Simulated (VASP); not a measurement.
# SrTl in VASP: further runs

The runs below take SrTl through single point, with PBEsol.

Program: VASP 6.6.1. These are calculated values, not measurements. Logs are shortened: lines on timing, memory, paths and dates and some standing lists are left out, and cuts for length are marked.

### 1 The cell of the first run

The structure is tetragonal, space group P4/mmm (No. 123). The conventional cell has a = 4.092 Å, b = 4.092 Å, c = 3.972 Å, α = 90.00°, β = 90.00°, γ = 90.00°. Within 4.6 Å of Sr (site symmetry 4/mmm) lie 8 Tl at 3.51 Å and 6 Sr at 3.97 to 4.09 Å. Tl (site symmetry 4/mmm) has 8 Sr at 3.51 Å and 6 Tl at 3.97 to 4.09 Å within 4.6 Å.

### 2 Single point, PBEsol (strain +0.015 along x and y, -0.015 along z)

INCAR

```
ALGO = Fast
EDIFF = 1E-7
ENCUT = 520
GGA = PS
ISIF = 2
ISMEAR = 0
LASPH = True
LCHARG = False
LREAL = False
LWAVE = False
NBANDS = 18
NELM = 100
PREC = Accurate
SIGMA = 0.15
```

KPOINTS

```
k-points
0
Gamma
  12 12 12
```

POSCAR

```
SrTl
1.0
    4.0924800000      0.0000000000      0.0000000000
    0.0000000000      4.0924800000      0.0000000000
    0.0000000000      0.0000000000      3.9715200000
Sr Tl
1 1
Direct
    0.0000000000      0.0000000000      0.0000000000
    0.5000000000      0.5000000000      0.5000000000
```

Potentials or basis: VASP PAW PBE potentials, release 64 (Sr_sv, Tl_d).

Run with:

```console
> cat potpaw_PBE.64/Sr_sv/POTCAR potpaw_PBE.64/Tl_d/POTCAR > POTCAR
> mpirun -np 1 vasp_std > vasp.out
```

OUTCAR:

```text
EDIFF = 1E-7
   ENCUT = 520
   GGA = PS
   ISIF = 2
   ISMEAR = 0
   LASPH = True
   LREAL = False
   NELM = 100
   PREC = Accurate

 ion  position               nearest neighbor table
   1  0.000  0.000  0.000-   2 3.51   2 3.51   2 3.51   2 3.51   2 3.51   2 3.51   2 3.51   2 3.51

   2  0.500  0.500  0.500-   1 3.51   1 3.51   1 3.51   1 3.51   1 3.51   1 3.51   1 3.51   1 3.51

  LATTYP: Found a simple tetragonal cell.
 ALAT       =     4.0924800000
 C/A-ratio  =     0.9704433498

  Lattice vectors:

 A1 = (   4.0924800000,   0.0000000000,   0.0000000000)
 A2 = (   0.0000000000,   4.0924800000,   0.0000000000)
 A3 = (   0.0000000000,   0.0000000000,   3.9715200000)

Analysis of symmetry for initial positions (statically):
=====================================================================
 Subroutine PRICEL returns:
 Original cell was already a primitive cell.

 Routine SETGRP: Setting up the symmetry group for a
 simple tetragonal supercell.

 Subroutine GETGRP returns: Found 16 space group operations
 (whereof 16 operations were pure point group operations)
 out of a pool of 16 trial point group operations.

The static configuration has the point symmetry D_4h.

Analysis of symmetry for dynamics (positions and initial velocities):
=====================================================================
 Subroutine PRICEL returns:
 Original cell was already a primitive cell.

 Routine SETGRP: Setting up the symmetry group for a
 simple tetragonal supercell.

 Subroutine GETGRP returns: Found 16 space group operations
 (whereof 16 operations were pure point group operations)
 out of a pool of 16 trial point group operations.

The dynamic configuration has the point symmetry D_4h.

 Subroutine INISYM returns: Found 16 space group operations
 (whereof 16 operations are pure point group operations),
 and found     1 'primitive' translations

----------------------------------------------------------------------------------------

                                     Primitive cell

  volume of cell :      66.5166

  direct lattice vectors                    reciprocal lattice vectors
     4.092480000  0.000000000  0.000000000     0.244350614  0.000000000  0.000000000
     0.000000000  4.092480000  0.000000000     0.000000000  0.244350614  0.000000000
     0.000000000  0.000000000  3.971520000     0.000000000  0.000000000  0.251792764

  length of vectors
     4.092480000  4.092480000  3.971520000     0.244350614  0.244350614  0.251792764

  position of ions in fractional coordinates (direct lattice)
     0.000000000  0.000000000  0.000000000
     0.500000000  0.500000000  0.500000000

  ion indices of the primitive-cell ions
   primitive index   ion index
                 1           1
                 2           2

----------------------------------------------------------------------------------------

 KPOINTS: k-points

Automatic generation of k-mesh.
 Grid dimensions read from file:
 generate k-points for:   12   12   12

 Generating k-lattice:

  Cartesian coordinates                     Fractional coordinates (reciprocal lattice)
     0.020362551  0.000000000  0.000000000     0.083333333  0.000000000  0.000000000
     0.000000000  0.020362551  0.000000000     0.000000000  0.083333333  0.000000000
     0.000000000  0.000000000  0.020982730     0.000000000  0.000000000  0.083333333

  Length of vectors
     0.020362551  0.020362551  0.020982730

  Shift w.r.t. Gamma in fractional coordinates (k-lattice)
     0.000000000  0.000000000  0.000000000

 Subroutine IBZKPT returns following result:
 ===========================================

 Found    196 irreducible k-points:

 Following reciprocal coordinates:
            Coordinates               Weight
  0.000000  0.000000  0.000000      1.000000
  0.083333  0.000000  0.000000      4.000000
  0.166667  0.000000  0.000000      4.000000
  0.250000  0.000000  0.000000      4.000000
  0.333333  0.000000  0.000000      4.000000
  0.416667  0.000000  0.000000      4.000000
[... 16 lines left out ...]
  0.333333  0.333333  0.000000      4.000000
  0.416667  0.333333  0.000000      8.000000
 [... further k-points ...]
   k-points           NKPTS =    196   k-points in BZ     NKDIM =    196   number of bands    NBANDS=     18
   number of dos      NEDOS =    301   number of ions     NIONS =      2
   total plane-waves  NPLWV =  27000
   dimension x,y,z NGX =    30 NGY =   30 NGZ =   30
   dimension x,y,z NGXF=    60 NGYF=   60 NGZF=   60
   ions per type =               1   1
   NGX,Y,Z   is equivalent  to a cutoff of  12.19, 12.19, 12.56 a.u.
   NGXF,Y,Z  is equivalent  to a cutoff of  24.37, 24.37, 25.12 a.u.
 SYSTEM =  unknown system
   PREC   = accura    normal or accurate (medium, high low for compatibility)
   ISTART =      0    job   : 0-new  1-cont  2-samecut
   ICHARG =      2    charge: 1-file 2-atom 10-const
   ISPIN  =      1    spin polarized calculation?
   LNONCOLLINEAR =      F non collinear calculations
   LSORBIT =      F    spin-orbit coupling
   LASPH  =      T    aspherical Exc in radial PAW
   ENCUT  =  520.0 eV  38.22 Ry    6.18 a.u.   7.61  7.61  7.38*2*pi/ulx,y,z
   NELM   =    100;   NELMIN=  2; NELMDL= -5     # of ELM steps
   EDIFF  = 0.1E-06   stopping-criterion for ELM
   LREAL  =      F    real-space projection
   EDIFFG = 0.1E-05   stopping-criterion for IOM
   NSW    =      0    number of steps for IOM
   IBRION =     -1    ionic relax: 0-MD 1-quasi-New 2-CG
   NFREE  =      0    steps in history (QN), initial steepest desc. (CG)
   ISIF   =      2    stress and relaxation
   ISYM   =      2    0-nonsym 1-usesym 2-fastsym
   POTIM  = 0.5000    time-step for ionic-motion
   TEBEG  =    0.0;   TEEND  =   0.0 temperature during run
   PSTRESS=    0.0 pullay stress
   NELECT =      23.0000    total number of electrons
   NUPDOWN=      -1.0000    fix difference up-down
   EMIN   =  10.00;   EMAX   =-10.00  energy-range for DOS
   EFERMI =   0.00;   METHOD = LEGACY
   ISMEAR =     0;   SIGMA  =   0.15  broadening in eV -4-tet -1-fermi 0-gaus
   EFERMI_NEDOS =   21; number of points for ismear=-14 and -15
   IALGO  =     68    algorithm
   IMIX   =      4    mixing-type and parameters
     AMIX     =   0.40;   BMIX     =  1.00
     AMIX_MAG =   1.60;   BMIX_MAG =  1.00
  volume/ion in A,a.u.               =      33.26       224.44
  Fermi-wavevector in a.u.,A,eV,Ry     =   1.149055  2.171399 17.964145  1.320327
  Thomas-Fermi vector in A             =   2.285727
   LORBIT       =      0    0 simple, 1 ext, 2 COOP (PROOUT), +10 PAW based schemes
   GGA     = PS    functional components
   LHFCALC =     F    Hartree Fock is set to
   AEXX    =    0.0000 exact exchange contribution
   IVDW    =     0    specifies the selected vdW correction
   LEPSILON=     F    determine dielectric tensor
   LRPA    =     F    only Hartree local field effects (RPA)
 non-spin polarized calculation
 RMM-DIIS sequential band-by-band and
 Gauss-broadening in eV      SIGMA  =   0.15
  energy-cutoff  :      520.00
  volume of cell :       66.52
 maximum number of plane-waves:      1811
   NGX = 15   NGY = 15   NGZ = 15

 number of electron      22.9999998 magnetization

 Free energy of the ion-electron system (eV)
  ---------------------------------------------------
  ext. energy  EPLUGINS =         0.00000000
  ---------------------------------------------------
  free energy    TOTEN  =        -5.41106401 eV

  energy without entropy =       -5.39412439  energy(sigma->0) =       -5.40259420

 E-fermi :   4.2169     XC(G=0):  -9.3884

 val. band max:        4.2167490156   @ k =   0.4167   0.2500   0.1667
 cond. band min:       4.2238569177   @ k =   0.1667   0.1667   0.0833
 fundamental gap:      0.0071079020
 Fermi energy:         4.2169496073

 k-point     1 :       0.0000    0.0000    0.0000
  band No.  band energies     occupation
      1     -31.5317      2.00000
      2     -13.5068      2.00000
      3     -13.5068      2.00000
      4     -13.4881      2.00000
      5      -7.1979      2.00000
      6      -7.1800      2.00000
[... 10 lines left out ...]
     17       9.1555      0.00000
     18       9.3143      0.00000

 k-point     2 :       0.0833    0.0000    0.0000
  band No.  band energies     occupation
      1     -31.5310      2.00000
      2     -13.5210      2.00000
      3     -13.5061      2.00000
      4     -13.4873      2.00000
      5      -7.1954      2.00000
      6      -7.1719      2.00000
[... 10 lines left out ...]
     17       9.3140      0.00000
     18       9.3468      0.00000

 k-point     3 :       0.1667    0.0000    0.0000
  band No.  band energies     occupation
      1     -31.5293      2.00000
      2     -13.5592      2.00000
      3     -13.5040      2.00000
      4     -13.4853      2.00000
      5      -7.1912      2.00000
      6      -7.1474      2.00000
[... 10 lines left out ...]
     17       9.7685      0.00000
     18       9.9704      0.00000

 k-point     4 :       0.2500    0.0000    0.0000
  band No.  band energies     occupation
      1     -31.5269      2.00000
      2     -13.6107      2.00000
      3     -13.5013      2.00000
      4     -13.4825      2.00000
      5      -7.1868      2.00000
      6      -7.1126      2.00000
[... 375 lines left out ...]
      4     -13.4659      2.00000
      5      -7.1462      2.00000
      6      -7.1447      2.00000
[... 10 lines left out ...]
     17       9.8397      0.00000
     18      10.4456      0.00000

 k-point    23 :       0.3333    0.3333    0.0000
  band No.  band energies     occupation
      1     -31.5179      2.00000
      2     -13.6404      2.00000
      3     -13.6281      2.00000
      4     -13.4653      2.00000
      5      -7.1500      2.00000
      6      -7.1420      2.00000
[... 10 lines left out ...]
     17       9.4318      0.00000
     18      10.7533      0.00000

 k-point    24 :       0.4167    0.3333    0.0000
  band No.  band energies     occupation
      1     -31.5162      2.00000
      2     -13.6669      2.00000
      3     -13.6273      2.00000
      4     -13.4617      2.00000
      5      -7.1627      2.00000
      6      -7.1377      2.00000
[... 10 lines left out ...]
     17       9.7433      0.00000
     18      10.4252      0.00000

 [... further k-points ...]

------------------------ aborting loop because EDIFF is reached ----------------------------------------

  FORCE on cell =-STRESS in cart. coord.  units (eV):
  Direction    XX          YY          ZZ          XY          YZ          ZX
  --------------------------------------------------------------------------------------
  -------------------------------------------------------------------------------------
  Total       -0.3555970     -0.3555970     -0.1464511      0.0000000      0.0000000      0.0000000
  in kB       -8.5652260     -8.5652260     -3.5275524      0.0000000      0.0000000      0.0000000
  external PRESSURE =      -6.8860015 kB  Pullay stress =       0.0000000 kB

 VOLUME and BASIS-vectors are now :
 -----------------------------------------------------------------------------
  energy-cutoff  :      520.00
  volume of cell :       66.52
      direct lattice vectors                 reciprocal lattice vectors
     4.092480000  0.000000000  0.000000000     0.244350614  0.000000000  0.000000000
     0.000000000  4.092480000  0.000000000     0.000000000  0.244350614  0.000000000
     0.000000000  0.000000000  3.971520000     0.000000000  0.000000000  0.251792764

 POSITION                                       TOTAL-FORCE (eV/Angst)
 -----------------------------------------------------------------------------------
      0.00000      0.00000      0.00000         0.000000      0.000000      0.000000
      2.04624      2.04624      1.98576         0.000000      0.000000      0.000000
 -----------------------------------------------------------------------------------
    total drift:                                0.000000      0.000000      0.000000

  FREE ENERGIE OF THE ION-ELECTRON SYSTEM (eV)
  ---------------------------------------------------
  free  energy   TOTEN  =        -5.4110640083 eV

  energy  without entropy=       -5.3941243872  energy(sigma->0) =       -5.40259420
```

Wall time 2.3 min (1 thread of Intel Xeon 6975P-C (Granite Rapids), shared host); peak memory 0.35 GiB.

Results:

```
Free energy            : -5.4111 eV
Pressure               : -0.7 GPa
Band gap on the k mesh : zero (an odd number of electrons rules out a gap without spin polarisation)
```

Caveat: the cell differs from its parent crystal (strain +0.015 along x and y, -0.015 along z); the PAW data sets were made with another functional, which shifts forces and pressure a little; spin-orbit coupling is left out, which moves the levels of the heavy elements.

### 3 Single point, PBEsol (strain -0.030 along x and y, -0.030 along z)

INCAR

```
SYSTEM = SrTl
  PREC = Accurate
  ENCUT = 520
  EDIFF = 1E-7
  ISMEAR = 0
  SIGMA = 0.15
  LREAL = .FALSE.
  LASPH = .TRUE.
  NELM = 80
  ALGO = Fast
  ISIF = 2
  LWAVE = .FALSE.
  LCHARG = .FALSE.
  GGA = PS
  NBANDS = 18
```

KPOINTS

```
Automatic mesh
0
G
  12 12 12
  0 0 0
```

POSCAR

```
SrTl
1.0
    3.9110400000      0.0000000000      0.0000000000
    0.0000000000      3.9110400000      0.0000000000
    0.0000000000      0.0000000000      3.9110400000
Sr Tl
1 1
Direct
    0.0000000000      0.0000000000      0.0000000000
    0.5000000000      0.5000000000      0.5000000000
```

Potentials or basis: VASP PAW PBE potentials, release 64 (Sr_sv, Tl_d).

Run with:

```console
> cat potpaw_PBE.64/Sr_sv/POTCAR potpaw_PBE.64/Tl_d/POTCAR > POTCAR
> mpirun -np 1 vasp_std > vasp.out
```

Wall time 42 s (1 thread of Intel Xeon 6975P-C (Granite Rapids), shared host); peak memory 0.23 GiB.

It converged, with:

```yaml
Free_energy: -5.3711 eV
Pressure: 3.0 GPa
Band_gap_on_the_k_mesh: zero (an odd number of electrons rules out a gap without spin polarisation)
```

Levels at points of the mesh, in eV from the Fermi level:
```
           k point  band 10  band 11  band 12  band 13  band 14  band 15
(0.00, 0.00, 0.00)    -8.26     1.18     1.18     3.15     3.15     3.15
(0.50, 0.00, 0.00)    -6.47    -3.21     1.52     1.62     1.62     5.35
(0.50, 0.50, 0.00)    -6.12    -0.83    -0.83     1.04     3.91     3.91
(0.50, 0.50, 0.50)    -4.60    -1.70    -1.70    -1.70     4.85     4.85
```

Caveat: the cell differs from its parent crystal (strain -0.030 along x and y, -0.030 along z); the PAW data sets were made with another functional, which shifts forces and pressure a little; spin-orbit coupling is left out, which moves the levels of the heavy elements.

### 4 Single point, PBEsol (strain -0.015 along x and y, -0.015 along z)

INCAR

```
SYSTEM = SrTl
PREC     = Accurate       ! precision mode
ENCUT    = 520            ! plane-wave cutoff, eV
EDIFF    = 1E-6           ! SCF threshold, eV
ISMEAR   = 0              ! smearing method
SIGMA    = 0.15           ! smearing width, eV
LREAL    = .False.        ! projectors in reciprocal space
LASPH    = .True.         ! aspherical terms in the spheres
NELM     = 80             ! most SCF steps
ALGO     = Normal         ! electronic algorithm
ISIF     = 2              ! what is computed and relaxed
LWAVE    = .False.        ! write WAVECAR
LCHARG   = .True.         ! write CHGCAR
GGA      = PS             ! functional
LELF     = .True.         ! ELF
LVHAR    = .True.       
NBANDS   = 18             ! bands
```

KPOINTS

```
Automatic mesh
0
Gamma
  12 12 12
  0 0 0
```

POSCAR

```
SrTl
1.0
    3.9715200000      0.0000000000      0.0000000000
    0.0000000000      3.9715200000      0.0000000000
    0.0000000000      0.0000000000      3.9715200000
Sr Tl
1 1
Direct
    0.0000000000      0.0000000000      0.0000000000
    0.5000000000      0.5000000000      0.5000000000
```

Run with:

```console
> cat potpaw_PBE.64/Sr_sv/POTCAR potpaw_PBE.64/Tl_d/POTCAR > POTCAR
> mpirun -np 1 vasp_std > vasp.out
```

Wall time 25 s (1 thread of Intel Xeon 6975P-C (Granite Rapids), shared host); peak memory 0.24 GiB.

Results (log left out):

* Free energy: -5.4077 eV
* Pressure: 1.2 GPa
* Band gap on the k mesh: zero (an odd number of electrons rules out a gap without spin polarisation)

Levels at points of the mesh, in eV from the Fermi level:
```tsv
k point	band 8	band 9	band 10	band 11	band 12	band 13	band 14	band 15	band 16	band 17
(0.00, 0.00, 0.00)	-11.35	-11.35	-8.09	1.20	1.20	3.01	3.01	3.01	4.82	5.24
(0.50, 0.00, 0.00)	-11.34	-11.30	-6.43	-3.10	1.56	1.61	1.61	5.21	6.16	6.64
(0.50, 0.50, 0.00)	-11.40	-11.20	-6.05	-0.84	-0.84	0.99	3.81	3.81	4.85	4.95
(0.50, 0.50, 0.50)	-11.20	-11.20	-4.65	-1.58	-1.58	-1.58	4.59	4.59	4.59	6.66
```

Caveat: the cell differs from its parent crystal (strain -0.015 along x and y, -0.015 along z); the PAW data sets were made with another functional, which shifts forces and pressure a little; spin-orbit coupling is left out, which moves the levels of the heavy elements.

(Continued in part 2 of 2.)

The gap in the log of VASP goes by the Fermi energy; the results here count the filled bands.